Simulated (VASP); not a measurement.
# Cs2LiScF6 (Fm-3m) in VASP: settings compared, part 2 of 2

VASP 6.6.1. The steps go on from the part before.

## Step 3: Single point, PBE+U

INCAR reads:

```
SYSTEM = Cs2LiScF6
PREC = Accurate
ENCUT = 520
EDIFF = 1E-7
ISMEAR = 0
SIGMA = 0.01
LREAL = .False.
LASPH = .True.
NELM = 150
ALGO = Normal
ISIF = 2
LWAVE = .False.
LCHARG = .False.
LMAXMIX = 4
LDAU = .True.
LDAUTYPE = 2
LDAUL = -1 -1 2 -1
LDAUU = 0 0 6 0
LDAUJ = 0 0 0 0
LDAUPRINT = 1
GGA = PE
NBANDS = 48
LUSENCCL = .False.
```

KPOINTS reads:

```
Automatic mesh
0
Gamma
  2 2 2
  0 0 0
```

POSCAR reads:

```
Cs2LiScF6
1.0
    0.0000000000      4.3957373378      4.3957373378
    4.3957373378      0.0000000000      4.3957373378
    4.3957373378      4.3957373378      0.0000000000
Cs Li Sc F
2 1 1 6
Direct
    0.7500000000      0.7500000000      0.7500000000
    0.2500000000      0.2500000000      0.2500000000
    0.5000000000      0.5000000000      0.5000000000
    0.0000000000      0.0000000000      0.0000000000
    0.7653322400      0.2346677600      0.2346677600
    0.2346677600      0.2346677600      0.7653322400
    0.2346677600      0.7653322400      0.7653322400
    0.2346677600      0.7653322400      0.2346677600
    0.7653322400      0.2346677600      0.7653322400
    0.7653322400      0.7653322400      0.2346677600
```

Potentials or basis: VASP PAW PBE potentials, release 64 (Cs_sv, Li_sv, Sc_sv, F).

Run with:

```console
$ cat potpaw_PBE.64/Cs_sv/POTCAR potpaw_PBE.64/Li_sv/POTCAR potpaw_PBE.64/Sc_sv/POTCAR potpaw_PBE.64/F/POTCAR > POTCAR
$ mpirun -np 1 vasp_std > vasp.out
```

OUTCAR:

```text
SYSTEM = Cs2LiScF6
   PREC = Accurate
   ENCUT = 520
   EDIFF = 1E-7
   ISMEAR = 0
   LREAL = .False.
   LASPH = .True.
   NELM = 150
   ISIF = 2
   GGA = PE

 ion  position               nearest neighbor table
   1  0.750  0.750  0.750-
   2  0.250  0.250  0.250-
   3  0.500  0.500  0.500-
   4  0.000  0.000  0.000-   5 2.06   6 2.06   7 2.06   8 2.06   9 2.06  10 2.06
   5  0.765  0.235  0.235-   4 2.06
   6  0.235  0.235  0.765-   4 2.06
   7  0.235  0.765  0.765-   4 2.06
   8  0.235  0.765  0.235-   4 2.06
   9  0.765  0.235  0.765-   4 2.06
  10  0.765  0.765  0.235-   4 2.06

  LATTYP: Found a face centered cubic cell.
 ALAT       =     8.7914746756

  Lattice vectors:

 A1 = (   0.0000000000,   4.3957373378,   4.3957373378)
 A2 = (   4.3957373378,   0.0000000000,   4.3957373378)
 A3 = (   4.3957373378,   4.3957373378,   0.0000000000)

Analysis of symmetry for initial positions (statically):
=====================================================================
 Subroutine PRICEL returns:
 Original cell was already a primitive cell.

 Routine SETGRP: Setting up the symmetry group for a
 face centered cubic supercell.

 Subroutine GETGRP returns: Found 48 space group operations
 (whereof 48 operations were pure point group operations)
 out of a pool of 48 trial point group operations.

The static configuration has the point symmetry O_h .

Analysis of symmetry for dynamics (positions and initial velocities):
=====================================================================
 Subroutine PRICEL returns:
 Original cell was already a primitive cell.

 Routine SETGRP: Setting up the symmetry group for a
 face centered cubic supercell.

 Subroutine GETGRP returns: Found 48 space group operations
 (whereof 48 operations were pure point group operations)
 out of a pool of 48 trial point group operations.

The dynamic configuration has the point symmetry O_h .

 Subroutine INISYM returns: Found 48 space group operations
 (whereof 48 operations are pure point group operations),
 and found     1 'primitive' translations

----------------------------------------------------------------------------------------

                                     Primitive cell

  volume of cell :     169.8733

  direct lattice vectors                    reciprocal lattice vectors
     0.000000000  4.395737338  4.395737338    -0.113746560  0.113746560  0.113746560
     4.395737338  0.000000000  4.395737338     0.113746560 -0.113746560  0.113746560
     4.395737338  4.395737338  0.000000000     0.113746560  0.113746560 -0.113746560

  length of vectors
     6.216511360  6.216511360  6.216511360     0.197014821  0.197014821  0.197014821

  position of ions in fractional coordinates (direct lattice)
[... 97 lines left out ...]
   LORBIT       =      0    0 simple, 1 ext, 2 COOP (PROOUT), +10 PAW based schemes
 LDA+U is selected, type is set to LDAUTYPE =  2
   angular momentum for each species LDAUL =    -1   -1    2   -1
   U (eV)           for each species LDAUU =   0.0  0.0  6.0  0.0
   J (eV)           for each species LDAUJ =   0.0  0.0  0.0  0.0
   GGA     = PE    functional components
   LHFCALC =     F    Hartree Fock is set to
   AEXX    =    0.0000 exact exchange contribution
   IVDW    =     0    specifies the selected vdW correction
   LEPSILON=     F    determine dielectric tensor
   LRPA    =     F    only Hartree local field effects (RPA)
 non-spin polarized calculation
 Gauss-broadening in eV      SIGMA  =   0.01
  energy-cutoff  :      520.00
  volume of cell :      169.87
 maximum number of plane-waves:      4621
 NGX is ok and might be reduce to    48
   NGX = 23   NGY = 23   NGZ = 23

atom =   4  type =  3  l = 2

 onsite density matrix

spin component  1

  0.0338  0.0000  0.0000 -0.0000  0.0000
  0.0000  0.0338  0.0000 -0.0000 -0.0000
  0.0000  0.0000  0.1198 -0.0000  0.0000
 -0.0000 -0.0000 -0.0000  0.0338 -0.0000
  0.0000 -0.0000  0.0000 -0.0000  0.1198

spin component  2

  0.0338  0.0000  0.0000 -0.0000  0.0000
  0.0000  0.0338  0.0000 -0.0000 -0.0000
  0.0000  0.0000  0.1198 -0.0000  0.0000
 -0.0000 -0.0000 -0.0000  0.0338 -0.0000
  0.0000 -0.0000  0.0000 -0.0000  0.1198

 occupancies and eigenvectors

  o =  0.0338  v =  0.0000 -0.9996  0.0000 -0.0279  0.0000  0.0000  0.0000  0.0000  0.0000  0.0000      0.0000  0.0000  0.0000  0.0000  0.0000  0.0000  0.0000  0.0000  0.0000  0.0000
  o =  0.0338  v =  0.0000 -0.0279 -0.0000  0.9996 -0.0000  0.0000  0.0000  0.0000  0.0000  0.0000      0.0000  0.0000  0.0000 -0.0000  0.0000  0.0000  0.0000  0.0000  0.0000  0.0000
  o =  0.0338  v =  0.0000  0.0000  0.0000  0.0000  0.0000  0.0000  0.9428 -0.0000  0.3334  0.0000      0.0000  0.0000  0.0000  0.0000  0.0000  0.0000  0.0000  0.0000  0.0000  0.0000
  o =  0.0338  v = -0.0000 -0.0000 -0.0000 -0.0000 -0.0000 -0.0000 -0.3334 -0.0000  0.9428  0.0000      0.0000  0.0000  0.0000  0.0000  0.0000  0.0000  0.0000 -0.0000 -0.0000  0.0000
  o =  0.0338  v =  0.0000  0.0000  0.0000  0.0000  0.0000  1.0000  0.0000  0.0000  0.0000  0.0000      0.0000  0.0000  0.0000  0.0000  0.0000  0.0000  0.0000  0.0000  0.0000  0.0000
  o =  0.0338  v =  1.0000  0.0000  0.0000  0.0000  0.0000  0.0000  0.0000  0.0000  0.0000  0.0000      0.0000  0.0000  0.0000  0.0000  0.0000  0.0000  0.0000  0.0000  0.0000  0.0000
  o =  0.1198  v = -0.0000  0.0000  1.0000  0.0000 -0.0073 -0.0000 -0.0000 -0.0000 -0.0000 -0.0000      0.0000  0.0000 -0.0000  0.0000  0.0000  0.0000  0.0000  0.0000  0.0000  0.0000
  o =  0.1198  v =  0.0000  0.0000  0.0000  0.0000  0.0000  0.0000  0.0000 -1.0000  0.0000 -0.0004      0.0000  0.0000  0.0000  0.0000  0.0000  0.0000  0.0000  0.0000  0.0000  0.0000
  o =  0.1198  v =  0.0000 -0.0000  0.0073  0.0000  1.0000  0.0000  0.0000  0.0000  0.0000  0.0000      0.0000  0.0000  0.0000  0.0000  0.0000  0.0000  0.0000  0.0000  0.0000  0.0000
  o =  0.1198  v =  0.0000  0.0000  0.0000  0.0000  0.0000  0.0000 -0.0000 -0.0004 -0.0000  1.0000      0.0000  0.0000  0.0000  0.0000  0.0000  0.0000  0.0000  0.0000  0.0000  0.0000

 number of electron      74.0000012 magnetization

 Free energy of the ion-electron system (eV)
  ---------------------------------------------------
  ext. energy  EPLUGINS =         0.00000000
  ---------------------------------------------------
  free energy    TOTEN  =       -51.41706582 eV

  energy without entropy =      -51.41706582  energy(sigma->0) =      -51.41706582

 E-fermi :  -1.6279     XC(G=0):  -9.1414

 val. band max:       -1.8240142776   @ k =   0.0000   0.0000   0.0000
 cond. band min:       5.6820917237   @ k =   0.0000   0.0000   0.0000
 fundamental gap:      7.5061060013
 Fermi energy:        -1.6278671490

 k-point     1 :       0.0000    0.0000    0.0000
  band No.  band energies     occupation
      1     -49.1342      2.00000
      2     -44.2129      2.00000
      3     -27.8363      2.00000
      4     -27.8363      2.00000
      5     -27.8363      2.00000
      6     -21.3786      2.00000
[... 142 lines left out ...]
     47       9.3291      0.00000
     48       9.3291      0.00000

------------------------ aborting loop because EDIFF is reached ----------------------------------------

  FORCE on cell =-STRESS in cart. coord.  units (eV):
  Direction    XX          YY          ZZ          XY          YZ          ZX
  --------------------------------------------------------------------------------------
  -------------------------------------------------------------------------------------
  Total        2.7762887      2.7762887      2.7762887     -0.0000000      0.0000000     -0.0000000
  in kB       26.1848447     26.1848447     26.1848447     -0.0000000      0.0000000     -0.0000000
  external PRESSURE =      26.1848447 kB  Pullay stress =       0.0000000 kB

 VOLUME and BASIS-vectors are now :
 -----------------------------------------------------------------------------
  energy-cutoff  :      520.00
  volume of cell :      169.87
      direct lattice vectors                 reciprocal lattice vectors
     0.000000000  4.395737338  4.395737338    -0.113746560  0.113746560  0.113746560
     4.395737338  0.000000000  4.395737338     0.113746560 -0.113746560  0.113746560
     4.395737338  4.395737338  0.000000000     0.113746560  0.113746560 -0.113746560

 POSITION                                       TOTAL-FORCE (eV/Angst)
 -----------------------------------------------------------------------------------
      6.59361      6.59361      6.59361        -0.000000     -0.000000      0.000000
      2.19787      2.19787      2.19787         0.000000     -0.000000      0.000000
      4.39574      4.39574      4.39574        -0.000000     -0.000000      0.000000
      0.00000      0.00000      0.00000        -0.000000     -0.000000      0.000000
      2.06308      4.39574      4.39574         0.644751     -0.000000      0.000000
      4.39574      4.39574      2.06308        -0.000000     -0.000000      0.644751
      6.72840      4.39574      4.39574        -0.644751     -0.000000      0.000000
      4.39574      2.06308      4.39574        -0.000000      0.644751      0.000000
      4.39574      6.72840      4.39574        -0.000000     -0.644751      0.000000
      4.39574      4.39574      6.72840        -0.000000     -0.000000     -0.644751
 -----------------------------------------------------------------------------------
    total drift:                               -0.000000     -0.000000      0.000000

  FREE ENERGIE OF THE ION-ELECTRON SYSTEM (eV)
  ---------------------------------------------------
  free  energy   TOTEN  =       -51.4170658233 eV

  energy  without entropy=      -51.4170658233  energy(sigma->0) =      -51.41706582
```

It took 13 s on 1 × NVIDIA H100 80GB with 1 thread of AMD EPYC 7R13 (Zen 3), shared host; peak memory 1.4 GiB.

What came out:

| Item | Value |
| --- | --- |
| Free energy | -51.4171 eV |
| Largest force | 0.645 eV/Å |
| Band gap on the k mesh | 7.51 eV |

Forces on the atoms (eV/Å):
```
Cs   0.000  0.000  0.000
Cs   0.000  0.000  0.000
Li   0.000  0.000  0.000
Sc   0.000  0.000  0.000
F    0.645  0.000  0.000
F    0.000  0.000  0.645
F   -0.645  0.000  0.000
F    0.000  0.645  0.000
F    0.000 -0.645  0.000
F    0.000  0.000 -0.645
```

Eigenvalues of the final occupation matrices:
| site | spin | trace | eigenvalues |
| --- | --- | --- | --- |
| site 4 d | 1 | 0.34 | 0.03 0.03 0.03 0.12 0.12 |
| site 4 d | 2 | 0.34 | 0.03 0.03 0.03 0.12 0.12 |

Caveat: the k points lie up to 0.62 Å⁻¹ apart; the cutoff is under 1.25 times the usual one of these potentials, so pressure, stress and relaxed cells hold a basis-set (Pulay) error; spin-orbit coupling is left out, which moves the levels of the heavy elements.

## Step 4: Single point, PBE+U

INCAR reads:

```
  PREC = Accurate
  ENCUT = 520
  EDIFF = 1E-6
  ISMEAR = 0
  SIGMA = 0.01
  LREAL = F
  LASPH = T
  NELM = 150
  ALGO = Normal
  ISIF = 2
  LWAVE = F
  LCHARG = F
  LMAXMIX = 4
  LDAU = T
  LDAUTYPE = 2
  LDAUL = -1 -1 2 -1
  LDAUU = 0 0 8 0
  LDAUJ = 0 0 0 0
  LDAUPRINT = 1
  GGA = PE
  NBANDS = 48
  LUSENCCL = F
```

KPOINTS reads:

```
Automatic mesh
0
Gamma
  2 2 2
```

POSCAR is that of step 3.

Run with:

```console
$ cat potpaw_PBE.64/Cs_sv/POTCAR potpaw_PBE.64/Li_sv/POTCAR potpaw_PBE.64/Sc_sv/POTCAR potpaw_PBE.64/F/POTCAR > POTCAR
$ mpirun -np 1 vasp_std > vasp.out
```

Wall time 12 s (1 × NVIDIA H100 80GB with 1 thread of AMD EPYC 7R13 (Zen 3), shared host); peak memory 1.4 GiB.

The run converged. Its results:

```
Free energy            : -50.8302 eV
Largest force          : 0.839 eV/Å
Band gap on the k mesh : 7.48 eV
```

Forces on the atoms (eV/Å):
```
Cs   0.000  0.000  0.000
Cs   0.000  0.000  0.000
Li   0.000  0.000  0.000
Sc   0.000  0.000  0.000
F    0.839  0.000  0.000
F    0.000  0.000  0.839
F   -0.839  0.000  0.000
F    0.000  0.839  0.000
F    0.000 -0.839  0.000
F    0.000  0.000 -0.839
```

Levels at points of the mesh, in eV from the valence-band top:
```tsv
k point	band 34	band 35	band 36	band 37	band 38	band 39	band 40	band 41
(0.00, 0.00, 0.00)	-0.03	0.00	0.00	0.00	7.48	8.42	8.42	8.42
(0.50, 0.00, 0.00)	-0.10	-0.10	-0.08	-0.08	8.45	8.45	8.56	9.27
(0.50, 0.50, 0.00)	-0.22	-0.16	-0.16	-0.01	8.56	8.61	8.61	8.78
```

Eigenvalues of the final occupation matrices:
```
    site  spin  trace               eigenvalues
site 4 d     1   0.30  0.03 0.03 0.03 0.11 0.11
site 4 d     2   0.30  0.03 0.03 0.03 0.11 0.11
```

Caveat: the k points lie up to 0.62 Å⁻¹ apart; the cutoff is under 1.25 times the usual one of these potentials, so pressure, stress and relaxed cells hold a basis-set (Pulay) error; spin-orbit coupling is left out, which moves the levels of the heavy elements.

## Step 5: Single point, PBE-based screened hybrid with 10 % exact exchange

POSCAR is that of step 4.

INCAR.step1 reads:

```
SYSTEM = Cs2LiScF6
ALGO = Normal
EDIFF = 1E-5
ENCUT = 520
GGA = PE
ISIF = 2
ISMEAR = 0
LASPH = .TRUE.
LREAL = .FALSE.
LUSENCCL = .FALSE.
LWAVE = .TRUE.
NBANDS = 48
NELM = 100
PREC = Accurate
SIGMA = 0.01
```

INCAR.step2 reads:

```
SYSTEM = Cs2LiScF6
AEXX = 0.1
ALGO = Normal
EDIFF = 1E-7
ENCUT = 520
GGA = PE
HFSCREEN = 0.2078
ISIF = 2
ISMEAR = 0
ISTART = 1
LASPH = .TRUE.
LCHARG = .TRUE.
LELF = .TRUE.
LHFCALC = .TRUE.
LREAL = .FALSE.
LUSENCCL = .FALSE.
LVHAR = .TRUE.
LWAVE = .FALSE.
NBANDS = 48
NELM = 100
PREC = Accurate
PRECFOCK = Fast
SIGMA = 0.01
```

KPOINTS reads:

```
k-points
0
G
  2 2 2
  0 0 0
```

Run with:

```console
$ cat potpaw_PBE.64/Cs_sv/POTCAR potpaw_PBE.64/Li_sv/POTCAR potpaw_PBE.64/Sc_sv/POTCAR potpaw_PBE.64/F/POTCAR > POTCAR
$ cp INCAR.step1 INCAR
$ mpirun -np 1 vasp_std > vasp.out
$ cp INCAR.step2 INCAR
$ mpirun -np 1 vasp_std > vasp.out
```

It took 1.7 min on 1 × NVIDIA H100 80GB with 1 thread of AMD EPYC 7R13 (Zen 3), shared host; peak memory 1.4 GiB.

Results (log left out):

```
Free energy            : -58.1079 eV
Largest force          : 0.062 eV/Å
Band gap on the k mesh : 7.59 eV
```

Forces on the atoms (eV/Å):
```
Cs   0.000  0.000  0.000
Cs   0.000  0.000  0.000
Li   0.000  0.000  0.000
Sc   0.000  0.000  0.000
F   -0.062  0.000  0.000
F    0.000  0.000 -0.062
F    0.062  0.000  0.000
F    0.000 -0.062  0.000
F    0.000  0.062  0.000
F    0.000  0.000  0.062
```

Levels at points of the mesh, in eV from the valence-band top:
| k point | band 35 | band 36 | band 37 | band 38 | band 39 | band 40 |
| --- | --- | --- | --- | --- | --- | --- |
| (0.00, 0.00, 0.00) | 0.00 | 0.00 | 0.00 | 7.59 | 7.59 | 7.59 |
| (0.50, 0.00, 0.00) | -0.09 | -0.07 | -0.07 | 7.65 | 7.65 | 7.68 |
| (0.50, 0.50, 0.00) | -0.14 | -0.14 | -0.03 | 7.65 | 7.73 | 7.73 |

Caveat: the k points lie up to 0.62 Å⁻¹ apart; the cutoff is under 1.25 times the usual one of these potentials, so pressure, stress and relaxed cells hold a basis-set (Pulay) error; the PAW data sets were made with another functional, which shifts forces and pressure a little; spin-orbit coupling is left out, which moves the levels of the heavy elements.

## Step 6: Overview

| level | U | grid for exact exchange (PRECFOCK) | share of exact exchange | screening parameter | gap on the mesh (eV) | largest force (eV/Å) |
| --- | --- | --- | --- | --- | --- | --- |
| PBE | - | - | - | - | 6.66 | 0.02 |
| PBE+U | Sc d U = 6.0 eV | - | - | - | 7.51 | 0.64 |
| PBE+U | Sc d U = 8.0 eV | - | - | - | 7.48 | 0.84 |
| PBE-based screened hybrid with 10 % exact exchange | - | Fast | 0.1 | 0.2078 1/Å | 7.59 | 0.06 |

Alike in all rows: task single point; potentials or basis VASP PAW PBE potentials, release 64 (Cs_sv, Li_sv, Sc_sv, F); no spin polarisation; cell as given; k mesh 2 × 2 × 2; cutoff (eV) 520; smearing gaussian 0.01 eV.

Caveats: all runs use coarse meshes; the cutoff is under 1.25 times the usual one of these potentials, so pressure, stress and relaxed cells hold a basis-set (Pulay) error; spin-orbit coupling is left out, which moves the levels of the heavy elements; the PAW data sets were made with another functional, which shifts forces and pressure a little (at least some runs).

Absolute energies hang on the potentials; compare differences alone.
